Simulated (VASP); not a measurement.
# TiNbC2 (R-3m) in VASP: single point with PBEsol

Aim: the single point of TiNbC2 with PBEsol.

All numbers are computed with VASP 6.6.1; they aren't measurements. Logs are shortened: lines on timing, memory, paths and dates and some standing lists are left out, and cuts for length are marked.

## Step 1: The cell of the first run

The structure is trigonal, space group R-3m (No. 166). Conventional cell: a = 3.130 Å, b = 3.130 Å, c = 15.290 Å, α = 90.00°, β = 90.00°, γ = 120.00°. Within 3.0 Å of Nb (site symmetry -3m) lie 6 C at 2.23 Å. Ti (site symmetry -3m) has 6 C at 2.19 Å within 2.9 Å. C (site symmetry 3m) has 3 Ti at 2.19 Å and 3 Nb at 2.23 Å within 2.9 Å.

## Step 2: Single point, PBEsol

INCAR reads:

```
ALGO     = Normal         # electronic algorithm
EDIFF    = 1E-6           # SCF threshold, eV
ENCUT    = 600            # plane-wave cutoff, eV
GGA      = PS             # functional
GGA_COMPAT= F            
ISIF     = 2              # what is computed and relaxed
ISMEAR   = -1             # smearing method
LASPH    = T              # aspherical terms in the spheres
LCHARG   = F              # write CHGCAR
LREAL    = F              # projectors in reciprocal space
LWAVE    = F              # write WAVECAR
NBANDS   = 24             # bands
NELM     = 120            # most SCF steps
PREC     = Accurate       # precision mode
SIGMA    = 0.03           # smearing width, eV
```

KPOINTS reads:

```
k-points
0
Gamma
  6 6 6
```

POSCAR reads:

```
TiNbC2
1.0
    1.5652178648      0.9036789556      5.0966946444
   -1.5652178648      0.9036789556      5.0966946444
    0.0000000000     -1.8073579112      5.0966946444
Nb Ti C
1 1 2
Direct
    0.0000000000      0.0000000000      0.0000000000
    0.5000000000      0.5000000000      0.5000000000
    0.2475688000      0.2475688000      0.2475688000
    0.7524312000      0.7524312000      0.7524312000
```

Potentials or basis: VASP PAW PBE potentials, release 64 (Nb_sv, Ti_sv, C).

Launch:

```console
$ cat potpaw_PBE.64/Nb_sv/POTCAR potpaw_PBE.64/Ti_sv/POTCAR potpaw_PBE.64/C/POTCAR > POTCAR
$ mpirun -np 1 vasp_std > vasp.out
```

OUTCAR:

```text
EDIFF = 1E-6
   ENCUT = 600
   GGA = PS
   ISIF = 2
   ISMEAR = -1
   LASPH = T
   LREAL = F
   NELM = 120
   PREC = Accurate

 ion  position               nearest neighbor table
   1  0.000  0.000  0.000-   4 2.23   4 2.23   3 2.23   3 2.23   4 2.23   3 2.23
   2  0.500  0.500  0.500-   3 2.19   3 2.19   4 2.19   4 2.19   3 2.19   4 2.19
   3  0.248  0.248  0.248-   2 2.19   2 2.19   2 2.19   1 2.23   1 2.23   1 2.23
   4  0.752  0.752  0.752-   2 2.19   2 2.19   2 2.19   1 2.23   1 2.23   1 2.23

  LATTYP: Found a trigonal (rhomboedric) cell.
 ALAT       =     5.4076648303
 COS(alpha) =     0.8324439723

  Lattice vectors:

 A1 = (   1.5652178648,   0.9036789556,   5.0966946444)
 A2 = (  -1.5652178648,   0.9036789556,   5.0966946444)
 A3 = (   0.0000000000,  -1.8073579112,   5.0966946444)

Analysis of symmetry for initial positions (statically):
=====================================================================
 Subroutine PRICEL returns:
 Original cell was already a primitive cell.

 Routine SETGRP: Setting up the symmetry group for a
 trigonal (rhombohedral) supercell.

 Subroutine GETGRP returns: Found 12 space group operations
 (whereof 12 operations were pure point group operations)
 out of a pool of 12 trial point group operations.

The static configuration has the point symmetry D_3d.

Analysis of symmetry for dynamics (positions and initial velocities):
=====================================================================
 Subroutine PRICEL returns:
 Original cell was already a primitive cell.

 Routine SETGRP: Setting up the symmetry group for a
 trigonal (rhombohedral) supercell.

 Subroutine GETGRP returns: Found 12 space group operations
 (whereof 12 operations were pure point group operations)
 out of a pool of 12 trial point group operations.

The dynamic configuration has the point symmetry D_3d.

 Subroutine INISYM returns: Found 12 space group operations
 (whereof 12 operations are pure point group operations),
 and found     1 'primitive' translations

----------------------------------------------------------------------------------------

                                     Primitive cell

  volume of cell :      43.2543

  direct lattice vectors                    reciprocal lattice vectors
     1.565217865  0.903678956  5.096694644     0.319444348  0.184431280  0.065401865
    -1.565217865  0.903678956  5.096694644    -0.319444348  0.184431280  0.065401865
     0.000000000 -1.807357911  5.096694644     0.000000000 -0.368862560  0.065401865

  length of vectors
     5.407664830  5.407664830  5.407664830     0.374615793  0.374615793  0.374615793

  position of ions in fractional coordinates (direct lattice)
     0.000000000  0.000000000  0.000000000
     0.500000000  0.500000000  0.500000000
     0.247568800  0.247568800  0.247568800
     0.752431200  0.752431200  0.752431200

  ion indices of the primitive-cell ions
   primitive index   ion index
                 1           1
                 2           2
                 3           3
                 4           4

----------------------------------------------------------------------------------------

 KPOINTS: k-points

Automatic generation of k-mesh.
 Grid dimensions read from file:
 generate k-points for:    6    6    6

 Generating k-lattice:

  Cartesian coordinates                     Fractional coordinates (reciprocal lattice)
     0.053240725  0.030738547  0.010900311     0.166666667  0.000000000 -0.000000000
    -0.053240725  0.030738547  0.010900311     0.000000000  0.166666667 -0.000000000
     0.000000000 -0.061477093  0.010900311    -0.000000000 -0.000000000  0.166666667

  Length of vectors
     0.062435965  0.062435965  0.062435965

  Shift w.r.t. Gamma in fractional coordinates (k-lattice)
     0.000000000  0.000000000  0.000000000

 Subroutine IBZKPT returns following result:
 ===========================================

 Found     32 irreducible k-points:

 Following reciprocal coordinates:
            Coordinates               Weight
  0.000000  0.000000  0.000000      1.000000
  0.166667  0.000000  0.000000      6.000000
  0.333333  0.000000  0.000000      6.000000
  0.500000  0.000000  0.000000      3.000000
  0.166667  0.166667  0.000000      6.000000
  0.333333  0.166667  0.000000     12.000000
[... 16 lines left out ...]
  0.500000  0.500000  0.166667      6.000000
 -0.333333  0.500000  0.166667     12.000000
 [... further k-points ...]
   k-points           NKPTS =     32   k-points in BZ     NKDIM =     32   number of bands    NBANDS=     24
   number of dos      NEDOS =    301   number of ions     NIONS =      4
   total plane-waves  NPLWV = 110592
   dimension x,y,z NGX =    48 NGY =   48 NGZ =   48
   dimension x,y,z NGXF=    96 NGYF=   96 NGZF=   96
   ions per type =               1   1   2
   NGX,Y,Z   is equivalent  to a cutoff of  14.76, 14.76, 14.76 a.u.
   NGXF,Y,Z  is equivalent  to a cutoff of  29.51, 29.51, 29.51 a.u.
 SYSTEM =  unknown system
   PREC   = accura    normal or accurate (medium, high low for compatibility)
   ISTART =      0    job   : 0-new  1-cont  2-samecut
   ICHARG =      2    charge: 1-file 2-atom 10-const
   ISPIN  =      1    spin polarized calculation?
   LNONCOLLINEAR =      F non collinear calculations
   LSORBIT =      F    spin-orbit coupling
   LASPH  =      T    aspherical Exc in radial PAW
   ENCUT  =  600.0 eV  44.10 Ry    6.64 a.u.  10.80 10.80 10.80*2*pi/ulx,y,z
   NELM   =    120;   NELMIN=  2; NELMDL= -5     # of ELM steps
   EDIFF  = 0.1E-05   stopping-criterion for ELM
   LREAL  =      F    real-space projection
   EDIFFG = 0.1E-04   stopping-criterion for IOM
   NSW    =      0    number of steps for IOM
   IBRION =     -1    ionic relax: 0-MD 1-quasi-New 2-CG
   NFREE  =      0    steps in history (QN), initial steepest desc. (CG)
   ISIF   =      2    stress and relaxation
   ISYM   =      2    0-nonsym 1-usesym 2-fastsym
   POTIM  = 0.5000    time-step for ionic-motion
   TEBEG  =    0.0;   TEEND  =   0.0 temperature during run
   PSTRESS=    0.0 pullay stress
   NELECT =      33.0000    total number of electrons
   NUPDOWN=      -1.0000    fix difference up-down
   EMIN   =  10.00;   EMAX   =-10.00  energy-range for DOS
   EFERMI =   0.00;   METHOD = LEGACY
   ISMEAR =    -1;   SIGMA  =   0.03  broadening in eV -4-tet -1-fermi 0-gaus
   EFERMI_NEDOS =   21; number of points for ismear=-14 and -15
   IALGO  =     38    algorithm
   IMIX   =      4    mixing-type and parameters
     AMIX     =   0.40;   BMIX     =  1.00
     AMIX_MAG =   1.60;   BMIX_MAG =  1.00
  volume/ion in A,a.u.               =      10.81        72.97
  Fermi-wavevector in a.u.,A,eV,Ry     =   1.495902  2.826845 30.446075  2.237723
  Thomas-Fermi vector in A             =   2.607987
   LORBIT       =      0    0 simple, 1 ext, 2 COOP (PROOUT), +10 PAW based schemes
   GGA     = PS    functional components
   LHFCALC =     F    Hartree Fock is set to
   AEXX    =    0.0000 exact exchange contribution
   IVDW    =     0    specifies the selected vdW correction
   LEPSILON=     F    determine dielectric tensor
   LRPA    =     F    only Hartree local field effects (RPA)
 non-spin polarized calculation
  energy-cutoff  :      600.00
  volume of cell :       43.25
 maximum number of plane-waves:      1468
 NGX is ok and might be reduce to    48
   NGX = 21   NGY = 21   NGZ = 21

 number of electron      33.0000000 magnetization

 Free energy of the ion-electron system (eV)
  ---------------------------------------------------
  ext. energy  EPLUGINS =         0.00000000
  ---------------------------------------------------
  free energy    TOTEN  =       -41.73334963 eV

  energy without entropy =      -41.72927405  energy(sigma->0) =      -41.73131184

 E-fermi :  10.9315     XC(G=0): -12.9753

 val. band max:       10.8551361785   @ k =  -0.3333   0.5000   0.3333
 cond. band min:      10.9464436820   @ k =  -0.3333   0.3333   0.1667
 fundamental gap:      0.0913075035
 Fermi energy:        10.9315050848

 k-point     1 :       0.0000    0.0000    0.0000
  band No.  band energies     occupation
      1     -46.0089      2.00000
      2     -44.4766      2.00000
      3     -22.4798      2.00000
      4     -22.2226      2.00000
      5     -22.2226      2.00000
      6     -20.6098      2.00000
[... 16 lines left out ...]
     23      13.2289      0.00000
     24      14.4872      0.00000

 k-point     2 :       0.1667    0.0000    0.0000
  band No.  band energies     occupation
      1     -45.9992      2.00000
      2     -44.4570      2.00000
      3     -22.4531      2.00000
      4     -22.3017      2.00000
      5     -22.2403      2.00000
      6     -20.5912      2.00000
[... 16 lines left out ...]
     23      14.1634      0.00000
     24      14.9269      0.00000

 k-point     3 :       0.3333    0.0000    0.0000
  band No.  band energies     occupation
      1     -45.9796      2.00000
      2     -44.4174      2.00000
      3     -22.4574      2.00000
      4     -22.3995      2.00000
      5     -22.2755      2.00000
      6     -20.8102      2.00000
[... 16 lines left out ...]
     23      15.1949      0.00000
     24      15.6938      0.00000
[... 514 lines left out ...]
 k-point    23 :       0.5000    0.5000    0.1667
  band No.  band energies     occupation
      1     -45.9794      2.00000
      2     -44.4177      2.00000
      3     -22.4686      2.00000
      4     -22.4035      2.00000
      5     -22.2773      2.00000
      6     -20.7931      2.00000
[... 16 lines left out ...]
     23      14.3803      0.00000
     24      16.5617      0.00000

 k-point    24 :      -0.3333    0.5000    0.1667
  band No.  band energies     occupation
      1     -45.9698      2.00000
      2     -44.3975      2.00000
      3     -22.5053      2.00000
      4     -22.3882      2.00000
      5     -22.3358      2.00000
      6     -20.8694      2.00000
[... 16 lines left out ...]
     23      14.8525      0.00000
     24      16.5245      0.00000

 [... further k-points ...]

------------------------ aborting loop because EDIFF is reached ----------------------------------------

  FORCE on cell =-STRESS in cart. coord.  units (eV):
  Direction    XX          YY          ZZ          XY          YZ          ZX
  --------------------------------------------------------------------------------------
  -------------------------------------------------------------------------------------
  Total       -2.4925957     -2.4925957     -2.4260178      0.0000000     -0.0000000     -0.0000000
  in kB      -92.3280354    -92.3280354    -89.8619293      0.0000000     -0.0000000     -0.0000000
  external PRESSURE =     -91.5060000 kB  Pullay stress =       0.0000000 kB

 VOLUME and BASIS-vectors are now :
 -----------------------------------------------------------------------------
  energy-cutoff  :      600.00
  volume of cell :       43.25
      direct lattice vectors                 reciprocal lattice vectors
     1.565217865  0.903678956  5.096694644     0.319444348  0.184431280  0.065401865
    -1.565217865  0.903678956  5.096694644    -0.319444348  0.184431280  0.065401865
     0.000000000 -1.807357911  5.096694644     0.000000000 -0.368862560  0.065401865

 POSITION                                       TOTAL-FORCE (eV/Angst)
 -----------------------------------------------------------------------------------
      0.00000      0.00000      0.00000         0.000000      0.000000      0.000000
      0.00000      0.00000      7.64504        -0.000000     -0.000000      0.000000
      0.00000      0.00000      3.78535         0.000000      0.000000      0.262010
      0.00000      0.00000     11.50474         0.000000     -0.000000     -0.262010
 -----------------------------------------------------------------------------------
    total drift:                                0.000000      0.000000     -0.000000

  FREE ENERGIE OF THE ION-ELECTRON SYSTEM (eV)
  ---------------------------------------------------
  free  energy   TOTEN  =       -41.7333496280 eV

  energy  without entropy=      -41.7292740452  energy(sigma->0) =      -41.73131184
```

It took 3.7 min on 1 thread of Intel Xeon Platinum 8375C at 2.90GHz (Ice Lake), shared host; peak memory 0.33 GiB.

What came out:

```
Free energy            : -41.7333 eV
Pressure               : -9.2 GPa
Largest force          : 0.262 eV/Å
Band gap on the k mesh : zero (an odd number of electrons rules out a gap without spin polarisation)
```

Forces in eV/Å, atoms in the order of the input:
```
Nb   0.000  0.000  0.000
Ti   0.000  0.000  0.000
C    0.000  0.000  0.262
C    0.000  0.000 -0.262
```

Caveat: the k points lie up to 0.39 Å⁻¹ apart, too coarse for converged energies and pressures of a metal; the PAW data sets were made with another functional, which shifts forces and pressure a little.

The gap in the log of VASP goes by the Fermi energy; the results here count the filled bands.